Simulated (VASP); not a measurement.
# KMgH3 (Pm-3m) in VASP: single point with PBE

Aim: the single point of KMgH3 with PBE.

Program: VASP 6.6.1. These are calculated values, not measurements. Logs are shortened: lines on timing, memory, paths and dates and some standing lists are left out, and cuts for length are marked.

### Step 1. Starting point

The structure is cubic, space group Pm-3m (No. 221). Conventional cell: a = 4.025 Å, b = 4.025 Å, c = 4.025 Å, α = 90.00°, β = 90.00°, γ = 90.00°. K (site symmetry m-3m) is surrounded by 12 H at 2.85 Å. Around Mg (site symmetry m-3m) lie 6 H at 2.01 Å. H (site symmetry 4/mmm) has 2 Mg at 2.01 Å as nearest neighbours.

### Step 2. Single point, PBE

Input file INCAR:

```
ALGO     = Normal         # electronic algorithm
EDIFF    = 1E-6           # SCF threshold, eV
ENCUT    = 520            # plane-wave cutoff, eV
GGA      = PE             # functional
ISIF     = 2              # what is computed and relaxed
ISMEAR   = -1             # smearing method
LASPH    = True           # aspherical terms in the spheres
LCHARG   = False          # write CHGCAR
LREAL    = False          # projectors in reciprocal space
LWAVE    = False          # write WAVECAR
NBANDS   = 15             # bands
NELM     = 80             # most SCF steps
PREC     = Accurate       # precision mode
SIGMA    = 0.02           # smearing width, eV
```

Input file KPOINTS:

```
k-points
0
Gamma
  7 7 7
```

Input file POSCAR:

```
KMgH3
1.0
    4.0250000000      0.0000000000      0.0000000000
    0.0000000000      4.0250000000      0.0000000000
    0.0000000000      0.0000000000      4.0250000000
K Mg H
1 1 3
Direct
    0.0000000000      0.0000000000      0.0000000000
    0.5000000000      0.5000000000      0.5000000000
    0.0000000000      0.5000000000      0.5000000000
    0.5000000000      0.0000000000      0.5000000000
    0.5000000000      0.5000000000      0.0000000000
```

Potentials or basis: VASP PAW PBE potentials, release 64 (K_sv, Mg, H).

The run is started by

```
$ cat potpaw_PBE.64/K_sv/POTCAR potpaw_PBE.64/Mg/POTCAR potpaw_PBE.64/H/POTCAR > POTCAR
$ mpirun -np 1 vasp_std > vasp.out
```

OUTCAR:

```text
EDIFF = 1E-6
   ENCUT = 520
   GGA = PE
   ISIF = 2
   ISMEAR = -1
   LASPH = True
   LREAL = False
   NELM = 80
   PREC = Accurate

 ion  position               nearest neighbor table
   1  0.000  0.000  0.000-   2 3.49   2 3.49   2 3.49   2 3.49   2 3.49   2 3.49   2 3.49   2 3.49

   2  0.500  0.500  0.500-   3 2.01   4 2.01   5 2.01   5 2.01   4 2.01   3 2.01   1 3.49   1 3.49
                             1 3.49   1 3.49   1 3.49   1 3.49   1 3.49   1 3.49
   3  0.000  0.500  0.500-   2 2.01   2 2.01
   4  0.500  0.000  0.500-   2 2.01   2 2.01
   5  0.500  0.500  0.000-   2 2.01   2 2.01

  LATTYP: Found a simple cubic cell.
 ALAT       =     4.0250000000

  Lattice vectors:

 A1 = (   4.0250000000,   0.0000000000,   0.0000000000)
 A2 = (   0.0000000000,   4.0250000000,   0.0000000000)
 A3 = (   0.0000000000,   0.0000000000,   4.0250000000)

Analysis of symmetry for initial positions (statically):
=====================================================================
 Subroutine PRICEL returns:
 Original cell was already a primitive cell.

 Routine SETGRP: Setting up the symmetry group for a
 simple cubic supercell.

 Subroutine GETGRP returns: Found 48 space group operations
 (whereof 48 operations were pure point group operations)
 out of a pool of 48 trial point group operations.

The static configuration has the point symmetry O_h .

Analysis of symmetry for dynamics (positions and initial velocities):
=====================================================================
 Subroutine PRICEL returns:
 Original cell was already a primitive cell.

 Routine SETGRP: Setting up the symmetry group for a
 simple cubic supercell.

 Subroutine GETGRP returns: Found 48 space group operations
 (whereof 48 operations were pure point group operations)
 out of a pool of 48 trial point group operations.

The dynamic configuration has the point symmetry O_h .

 Subroutine INISYM returns: Found 48 space group operations
 (whereof 48 operations are pure point group operations),
 and found     1 'primitive' translations

----------------------------------------------------------------------------------------

                                     Primitive cell

  volume of cell :      65.2075

  direct lattice vectors                    reciprocal lattice vectors
     4.025000000  0.000000000  0.000000000     0.248447205  0.000000000  0.000000000
     0.000000000  4.025000000  0.000000000     0.000000000  0.248447205  0.000000000
     0.000000000  0.000000000  4.025000000     0.000000000  0.000000000  0.248447205

  length of vectors
     4.025000000  4.025000000  4.025000000     0.248447205  0.248447205  0.248447205

  position of ions in fractional coordinates (direct lattice)
     0.000000000  0.000000000  0.000000000
     0.500000000  0.500000000  0.500000000
     0.000000000  0.500000000  0.500000000
     0.500000000  0.000000000  0.500000000
     0.500000000  0.500000000  0.000000000

  ion indices of the primitive-cell ions
   primitive index   ion index
                 1           1
                 2           2
                 3           3
                 4           4
                 5           5

----------------------------------------------------------------------------------------

 KPOINTS: k-points

Automatic generation of k-mesh.
 Grid dimensions read from file:
 generate k-points for:    7    7    7

 Generating k-lattice:

  Cartesian coordinates                     Fractional coordinates (reciprocal lattice)
     0.035492458  0.000000000  0.000000000     0.142857143  0.000000000  0.000000000
     0.000000000  0.035492458  0.000000000     0.000000000  0.142857143  0.000000000
     0.000000000  0.000000000  0.035492458     0.000000000  0.000000000  0.142857143

  Length of vectors
     0.035492458  0.035492458  0.035492458

  Shift w.r.t. Gamma in fractional coordinates (k-lattice)
     0.000000000  0.000000000  0.000000000

 Subroutine IBZKPT returns following result:
 ===========================================

 Found     20 irreducible k-points:

 Following reciprocal coordinates:
            Coordinates               Weight
  0.000000  0.000000  0.000000      1.000000
  0.142857  0.000000  0.000000      6.000000
  0.285714  0.000000  0.000000      6.000000
  0.428571  0.000000  0.000000      6.000000
  0.142857  0.142857  0.000000     12.000000
  0.285714  0.142857  0.000000     24.000000
[... 12 lines left out ...]
  0.428571  0.428571  0.285714     24.000000
  0.428571  0.428571  0.428571      8.000000
   k-points           NKPTS =     20   k-points in BZ     NKDIM =     20   number of bands    NBANDS=     15
   number of dos      NEDOS =    301   number of ions     NIONS =      5
   total plane-waves  NPLWV =  27000
   dimension x,y,z NGX =    30 NGY =   30 NGZ =   30
   dimension x,y,z NGXF=    60 NGYF=   60 NGZF=   60
   ions per type =               1   1   3
   NGX,Y,Z   is equivalent  to a cutoff of  12.39, 12.39, 12.39 a.u.
   NGXF,Y,Z  is equivalent  to a cutoff of  24.78, 24.78, 24.78 a.u.
 SYSTEM =  unknown system
   PREC   = accura    normal or accurate (medium, high low for compatibility)
   ISTART =      0    job   : 0-new  1-cont  2-samecut
   ICHARG =      2    charge: 1-file 2-atom 10-const
   ISPIN  =      1    spin polarized calculation?
   LNONCOLLINEAR =      F non collinear calculations
   LSORBIT =      F    spin-orbit coupling
   LASPH  =      T    aspherical Exc in radial PAW
   ENCUT  =  520.0 eV  38.22 Ry    6.18 a.u.   7.48  7.48  7.48*2*pi/ulx,y,z
   NELM   =     80;   NELMIN=  2; NELMDL= -5     # of ELM steps
   EDIFF  = 0.1E-05   stopping-criterion for ELM
   LREAL  =      F    real-space projection
   EDIFFG = 0.1E-04   stopping-criterion for IOM
   NSW    =      0    number of steps for IOM
   IBRION =     -1    ionic relax: 0-MD 1-quasi-New 2-CG
   NFREE  =      0    steps in history (QN), initial steepest desc. (CG)
   ISIF   =      2    stress and relaxation
   ISYM   =      2    0-nonsym 1-usesym 2-fastsym
   POTIM  = 0.5000    time-step for ionic-motion
   TEBEG  =    0.0;   TEEND  =   0.0 temperature during run
   PSTRESS=    0.0 pullay stress
   NELECT =      14.0000    total number of electrons
   NUPDOWN=      -1.0000    fix difference up-down
   EMIN   =  10.00;   EMAX   =-10.00  energy-range for DOS
   EFERMI =   0.00;   METHOD = LEGACY
   ISMEAR =    -1;   SIGMA  =   0.02  broadening in eV -4-tet -1-fermi 0-gaus
   EFERMI_NEDOS =   21; number of points for ismear=-14 and -15
   IALGO  =     38    algorithm
   IMIX   =      4    mixing-type and parameters
     AMIX     =   0.40;   BMIX     =  1.00
     AMIX_MAG =   1.60;   BMIX_MAG =  1.00
  volume/ion in A,a.u.               =      13.04        88.01
  Fermi-wavevector in a.u.,A,eV,Ry     =   0.980283  1.852467 13.074593  0.960955
  Thomas-Fermi vector in A             =   2.111202
   LORBIT       =      0    0 simple, 1 ext, 2 COOP (PROOUT), +10 PAW based schemes
   GGA     = PE    functional components
   LHFCALC =     F    Hartree Fock is set to
   AEXX    =    0.0000 exact exchange contribution
   IVDW    =     0    specifies the selected vdW correction
   LEPSILON=     F    determine dielectric tensor
   LRPA    =     F    only Hartree local field effects (RPA)
 non-spin polarized calculation
  energy-cutoff  :      520.00
  volume of cell :       65.21
 maximum number of plane-waves:      1791
 NGX is ok and might be reduce to    30
   NGX = 15   NGY = 15   NGZ = 15

 number of electron      13.9999997 magnetization

 Free energy of the ion-electron system (eV)
  ---------------------------------------------------
  ext. energy  EPLUGINS =         0.00000000
  ---------------------------------------------------
  free energy    TOTEN  =       -14.00233720 eV

  energy without entropy =      -14.00233720  energy(sigma->0) =      -14.00233720

 E-fermi :   0.1567     XC(G=0):  -8.3800

 val. band max:       -0.2756505106   @ k =   0.4286   0.0000   0.0000
 cond. band min:       2.5458876676   @ k =   0.4286   0.4286   0.4286
 fundamental gap:      2.8215381782
 Fermi energy:         0.1567134392

 k-point     1 :       0.0000    0.0000    0.0000
  band No.  band energies     occupation
      1     -29.1741      2.00000
      2     -12.6323      2.00000
      3     -12.6323      2.00000
      4     -12.6323      2.00000
      5      -5.6783      2.00000
      6      -0.6904      2.00000
      7      -0.6904      2.00000
      8       5.6080      0.00000
      9       5.6080      0.00000
     10       5.6080      0.00000
     11       7.9363      0.00000
     12       7.9363      0.00000
     13       8.8605      0.00000
     14       8.8605      0.00000
     15       8.8605      0.00000

 k-point     2 :       0.1429    0.0000    0.0000
  band No.  band energies     occupation
      1     -29.1718      2.00000
      2     -12.6798      2.00000
      3     -12.6285      2.00000
      4     -12.6285      2.00000
      5      -5.4857      2.00000
      6      -1.0061      2.00000
      7      -0.6168      2.00000
      8       5.5319      0.00000
      9       5.5319      0.00000
     10       5.7092      0.00000
     11       7.4041      0.00000
     12       8.1391      0.00000
     13       8.8514      0.00000
     14       8.8514      0.00000
     15       8.9417      0.00000

 k-point     3 :       0.2857    0.0000    0.0000
  band No.  band energies     occupation
      1     -29.1667      2.00000
      2     -12.7832      2.00000
      3     -12.6199      2.00000
      4     -12.6199      2.00000
      5      -4.9504      2.00000
      6      -1.8146      2.00000
      7      -0.4374      2.00000
      8       5.3520      0.00000
      9       5.3520      0.00000
     10       6.2208      0.00000
     11       6.4513      0.00000
     12       8.6051      0.00000
     13       8.9664      0.00000
     14       8.9664      0.00000
     15       9.1425      0.00000

 k-point     4 :       0.4286    0.0000    0.0000
  band No.  band energies     occupation
      1     -29.1627      2.00000
      2     -12.8631      2.00000
      3     -12.6130      2.00000
      4     -12.6130      2.00000
      5      -4.2313      2.00000
      6      -2.7436      2.00000
      7      -0.2757      2.00000
      8       5.2034      0.00000
      9       5.2034      0.00000
     10       5.8082      0.00000
     11       7.0972      0.00000
     12       8.7295      0.00000
     13       9.2261      0.00000
     14       9.2261      0.00000
     15       9.3277      0.00000
[... 235 lines left out ...]
 k-point    18 :       0.4286    0.2857    0.2857
  band No.  band energies     occupation
      1     -29.1491      2.00000
      2     -12.7966      2.00000
      3     -12.7239      2.00000
      4     -12.7086      2.00000
      5      -3.3390      2.00000
      6      -2.2152      2.00000
      7      -1.7051      2.00000
      8       3.6327      0.00000
      9       5.0888      0.00000
     10       5.5046      0.00000
     11       6.4139      0.00000
     12       8.4742      0.00000
     13       9.3238      0.00000
     14      10.1561      0.00000
     15      10.5393      0.00000

 k-point    19 :       0.4286    0.4286    0.2857
  band No.  band energies     occupation
      1     -29.1454      2.00000
      2     -12.7807      2.00000
      3     -12.7769      2.00000
      4     -12.7034      2.00000
      5      -2.9123      2.00000
      6      -2.1844      2.00000
      7      -2.0924      2.00000
      8       3.3356      0.00000
      9       4.6530      0.00000
     10       5.8416      0.00000
     11       5.8474      0.00000
     12       9.2572      0.00000
     13       9.7070      0.00000
     14      10.0693      0.00000
     15      10.4557      0.00000

 k-point    20 :       0.4286    0.4286    0.4286
  band No.  band energies     occupation
      1     -29.1417      2.00000
      2     -12.7657      2.00000
      3     -12.7611      2.00000
      4     -12.7611      2.00000
      5      -2.5572      2.00000
      6      -2.2309      2.00000
      7      -2.2309      2.00000
      8       2.5459      0.00000
      9       5.2851      0.00000
     10       5.5318      0.00000
     11       5.5318      0.00000
     12       9.8589      0.00000
     13       9.8589      0.00000
     14      10.1008      0.00000
     15      10.5346      0.00000

------------------------ aborting loop because EDIFF is reached ----------------------------------------

  FORCE on cell =-STRESS in cart. coord.  units (eV):
  Direction    XX          YY          ZZ          XY          YZ          ZX
  --------------------------------------------------------------------------------------
  -------------------------------------------------------------------------------------
  Total       -0.0555899     -0.0555899     -0.0555899      0.0000000     -0.0000000      0.0000000
  in kB       -1.3658686     -1.3658686     -1.3658686      0.0000000     -0.0000000      0.0000000
  external PRESSURE =      -1.3658686 kB  Pullay stress =       0.0000000 kB

 VOLUME and BASIS-vectors are now :
 -----------------------------------------------------------------------------
  energy-cutoff  :      520.00
  volume of cell :       65.21
      direct lattice vectors                 reciprocal lattice vectors
     4.025000000  0.000000000  0.000000000     0.248447205  0.000000000  0.000000000
     0.000000000  4.025000000  0.000000000     0.000000000  0.248447205  0.000000000
     0.000000000  0.000000000  4.025000000     0.000000000  0.000000000  0.248447205

 POSITION                                       TOTAL-FORCE (eV/Angst)
 -----------------------------------------------------------------------------------
      0.00000      0.00000      0.00000         0.000000      0.000000      0.000000
      2.01250      2.01250      2.01250         0.000000      0.000000      0.000000
      0.00000      2.01250      2.01250         0.000000      0.000000      0.000000
      2.01250      0.00000      2.01250         0.000000      0.000000      0.000000
      2.01250      2.01250      0.00000         0.000000      0.000000      0.000000
 -----------------------------------------------------------------------------------
    total drift:                               -0.000000      0.000000     -0.000000

  FREE ENERGIE OF THE ION-ELECTRON SYSTEM (eV)
  ---------------------------------------------------
  free  energy   TOTEN  =       -14.0023372006 eV

  energy  without entropy=      -14.0023372006  energy(sigma->0) =      -14.00233720
```

Run time: 13 s. Hardware: 1 thread of AMD EPYC 7R13 (Zen 3), shared host; peak memory 0.14 GiB.

What came out:

- Free energy: -14.0023 eV
- Pressure: -0.1 GPa
- Band gap on the k mesh: 2.82 eV, indirect (least direct gap 4.78 eV)

Levels at points of the mesh, in eV from the valence-band top:
| k point | band 5 | band 6 | band 7 | band 8 | band 9 | band 10 |
| --- | --- | --- | --- | --- | --- | --- |
| (0.00, 0.00, 0.00) | -5.40 | -0.41 | -0.41 | 5.88 | 5.88 | 5.88 |

Caveat: an odd mesh through Γ misses points on the zone boundary, where band edges often lie.
